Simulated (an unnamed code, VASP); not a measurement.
# Te2Mo in two plane-wave programs

Wanted: the spread between two codes on one cell, functional and k mesh. The cell is taken from a series of runs on this material, whose earlier steps may have relaxed, scaled, displaced or heated it; both programs get it as it stands.

Program: the unnamed code. Level of theory: plane waves, with VASP 6.6.1 beside it; PBE with D3(BJ), spin-orbit coupling. Results are calculated unless marked as measured.

## (1) The starting structure

Symmetry: P6_3/mmc, No. 194, hexagonal system. Conventional cell: a = 3.496 Å, b = 3.496 Å, c = 13.703 Å, α = 90.00°, β = 90.00°, γ = 120.00°. Nearest to Te lie 3 Mo at 2.72 Å. Mo has 6 Te at 2.72 Å nearest. Farther neighbours and most contacts between anions are not listed.

Structure file:

```cif
data_structure
_symmetry_space_group_name_H-M 'P6_3/mmc'
_symmetry_Int_Tables_number 194
_cell_length_a 3.4965
_cell_length_b 3.4965
_cell_length_c 13.7032
_cell_angle_alpha 90.000
_cell_angle_beta 90.000
_cell_angle_gamma 120.000
_cell_volume 145.08
loop_
_atom_site_label
_atom_site_type_symbol
_atom_site_symmetry_multiplicity
_atom_site_Wyckoff_symbol
_atom_site_fract_x
_atom_site_fract_y
_atom_site_fract_z
_atom_site_occupancy
Te1 Te 4 f 0.33333 0.66667 0.61737 1
Mo1 Mo 2 c 0.33333 0.66667 0.25000 1
```

## (2) VASP: relaxation of cell and atoms, PBE with D3(BJ), spin-orbit coupling

The relaxed volume is the usual yardstick between codes: in a stiff, nearly cubic crystal its relative difference is about their pressure difference at one cell divided by the bulk modulus.

Lines of VASP's logs that name or quote its potential files are left out.

Contents of INCAR:

```
SYSTEM = Te2Mo
PREC = Accurate
ENCUT = 500
EDIFF = 1E-07
NELM = 200
ISMEAR = 0
SIGMA = 0.01
LREAL = .FALSE.
ALGO = Normal
GGA = PE
IVDW = 12
LNONCOLLINEAR = .TRUE.
MAGMOM = 0 0 0 0 0 0 0 0 0 0 0 0 0 0 0 0 0 0
NBANDS = 64
GGA_COMPAT = .FALSE.
LASPH = .TRUE.
LSORBIT = .TRUE.
LMAXMIX = 4
LORBIT = 11
LWAVE = .FALSE.
LCHARG = .FALSE.
ISIF = 3
IBRION = 2
NSW = 80
EDIFFG = -0.005
NELMIN = 4
EFERMI = MIDGAP
KPAR = 2
```

Contents of POSCAR:

```
Te2Mo
1.0
    3.4964860000      0.0000000000      0.0000000000
   -1.7482430000      3.0280450000      0.0000000000
    0.0000000000      0.0000000000     13.7031980000
Te Mo
4 2
Direct
    0.3333334983      0.6666666666      0.6173688069
    0.6666668317      0.3333333332      0.1173688069
    0.3333334983      0.6666666666      0.8826311931
    0.6666668317      0.3333333332      0.3826311931
    0.3333334983      0.6666666666      0.2500000000
    0.6666668317      0.3333333332      0.7500000000
```

Contents of KPOINTS:

```
Automatic mesh
0
Gamma
9 9 2
0 0 0
```

Potentials, in the order of the species: Te and Mo_sv (PBE family, release 64).

Launch:

```console
mpirun -np 2 vasp_ncl
```

Numbers of over 12 decimals in the logs are rounded to 6 here.

What it wrote:

```text
[banner, memory and clock lines left out]
running    2 mpi-ranks, on    1 nodes
 distrk:  each k-point on    1 cores,    2 groups
 distr:  one band on    1 cores,    1 groups

 POSCAR found type information on POSCAR TeMo
 POSCAR found :  2 types and       6 ions
 LDA part: xc-table for (Slater+PW92), standard interpolation
 POSCAR, INCAR and KPOINTS ok, starting setup
 FFT: planning ... GRIDC
 FFT: planning ... GRID_SOFT
 FFT: planning ... GRID
 WAVECAR not read
 entering main loop
       N       E                     dE             d eps       ncg     rms          rms(c)
DAV:   1     0.425145996569E+03    0.42515E+03   -0.26492E+04  3552   0.142E+03
DAV:   2    -0.981130632322E+01   -0.43496E+03   -0.42300E+03  3808   0.345E+02
DAV:   3    -0.368109431122E+02   -0.27000E+02   -0.26361E+02  3752   0.741E+01
DAV:   4    -0.377321745305E+02   -0.92123E+00   -0.91351E+00  3896   0.125E+01
DAV:   5    -0.377584636119E+02   -0.26289E-01   -0.26264E-01  3832   0.222E+00    0.229E+01
DAV:   6    -0.369725439829E+02    0.78592E+00   -0.69889E+00  3504   0.141E+01    0.974E+00
DAV:   7    -0.368421043350E+02    0.13044E+00   -0.53423E+00  3432   0.106E+01    0.664E+00
DAV:   8    -0.365109365271E+02    0.33117E+00   -0.11851E+00  3560   0.554E+00    0.396E+00
DAV:   9    -0.365119159854E+02   -0.97946E-03   -0.13659E-01  3736   0.163E+00    0.128E+00
DAV:  10    -0.365107556600E+02    0.11603E-02   -0.43237E-03  3712   0.382E-01    0.785E-01
DAV:  11    -0.365106437081E+02    0.11195E-03   -0.13793E-03  3880   0.233E-01    0.400E-01
DAV:  12    -0.365105757184E+02    0.67990E-04   -0.14696E-03  3712   0.191E-01    0.145E-01
DAV:  13    -0.365105309314E+02    0.44787E-04   -0.11892E-04  3632   0.627E-02    0.139E-01
DAV:  14    -0.365105242143E+02    0.67171E-05   -0.94852E-05  3536   0.396E-02    0.190E-02
DAV:  15    -0.365105161817E+02    0.80326E-05   -0.18007E-05  3824   0.214E-02    0.104E-02
DAV:  16    -0.365105158505E+02    0.33118E-06   -0.34080E-06  3496   0.756E-03    0.631E-03
DAV:  17    -0.365105162780E+02   -0.42749E-06   -0.13795E-06  3504   0.565E-03    0.880E-03
DAV:  18    -0.365105158307E+02    0.44735E-06   -0.70511E-07  3376   0.439E-03    0.454E-03
DAV:  19    -0.365105156305E+02    0.20020E-06   -0.20153E-07  2808   0.186E-03    0.183E-03
DAV:  20    -0.365105156123E+02    0.18195E-07   -0.86240E-09  1800   0.500E-04
   1 F= -.39833649E+02 E0= -.39833649E+02  d E =-.398336E+02  mag=     0.0000    -0.0000     0.0000
[... from here on, the cycles between the ionic steps are left out ...]
   2 F= -.39833505E+02 E0= -.39833505E+02  d E =0.144722E-03  mag=    -0.0000    -0.0000     0.0000
   3 F= -.39833718E+02 E0= -.39833718E+02  d E =-.690139E-04  mag=    -0.0000    -0.0000     0.0000
   4 F= -.39833718E+02 E0= -.39833718E+02  d E =-.687770E-04  mag=    -0.0000     0.0000     0.0000
   5 F= -.39833718E+02 E0= -.39833718E+02  d E =-.686178E-04  mag=    -0.0000    -0.0000     0.0000
   6 F= -.39833661E+02 E0= -.39833661E+02  d E =-.115278E-04  mag=    -0.0000     0.0000    -0.0000
   7 F= -.39833718E+02 E0= -.39833718E+02  d E =-.683420E-04  mag=    -0.0000    -0.0000    -0.0000
   8 F= -.39833734E+02 E0= -.39833734E+02  d E =-.165499E-04  mag=     0.0000     0.0000     0.0000
   9 F= -.39833759E+02 E0= -.39833759E+02  d E =-.410933E-04  mag=    -0.0000    -0.0000    -0.0000
  10 F= -.39833760E+02 E0= -.39833760E+02  d E =-.420683E-04  mag=     0.0000    -0.0000    -0.0000
 curvature:  -2.34 expect dE=-0.411E-04 dE for cont linesearch -0.178E-07
 trial: gam= 0.66263 g(F)=  0.576E-06 g(S)=  0.169E-04 ort =-0.431E-06 (trialstep = 0.136E+01)
 search vector abs. value=  0.277E-04
 bond charge predicted
       N       E                     dE             d eps       ncg     rms          rms(c)
DAV:   1    -0.365085285794E+02    0.71539E-03   -0.63035E-03  3088   0.521E-01    0.103E-01
DAV:   2    -0.365084213992E+02    0.10718E-03   -0.10118E-03  3512   0.180E-01    0.907E-02
DAV:   3    -0.365083652016E+02    0.56198E-04   -0.17854E-04  3288   0.640E-02    0.225E-02
DAV:   4    -0.365083586585E+02    0.65431E-05   -0.45890E-05  3616   0.310E-02    0.189E-02
DAV:   5    -0.365083562584E+02    0.24001E-05   -0.10300E-05  3584   0.182E-02    0.169E-02
DAV:   6    -0.365083564326E+02   -0.17421E-06   -0.99653E-07  3264   0.464E-03    0.840E-03
DAV:   7    -0.365083565498E+02   -0.11723E-06   -0.23395E-07  2816   0.225E-03    0.451E-03
DAV:   8    -0.365083566684E+02   -0.11855E-06   -0.46634E-08  1632   0.113E-03    0.230E-03
DAV:   9    -0.365083566602E+02    0.82091E-08   -0.59710E-09  1592   0.484E-04
  11 F= -.39833769E+02 E0= -.39833769E+02  d E =-.960584E-05  mag=    -0.0000    -0.0000     0.0000
 trial-energy change:   -0.000010  1 .order   -0.000010   -0.000024    0.000004
 step:   1.1771(harm=  1.1771)  dis= 0.00028  next Energy=   -39.833770 (dE=-0.101E-04)
 reached required accuracy - stopping structural energy minimisation
```

[end of part 1 of 2]

[Lines on the potential files, build, host, timing and source positions are cut from VASP's logs without a mark.]

[Logs are printed without paths, hosts, clocks, repeated set-up lines and the standing remarks that a program may print on its own settings, such as how far it seeks lower states.]

[Hosts, paths, dates, database ids (printed as entryN), source tags and the programs' standing remarks are cut or masked in the printed files.]

[VASP runs that did not converge can be left out without a line of their own.]
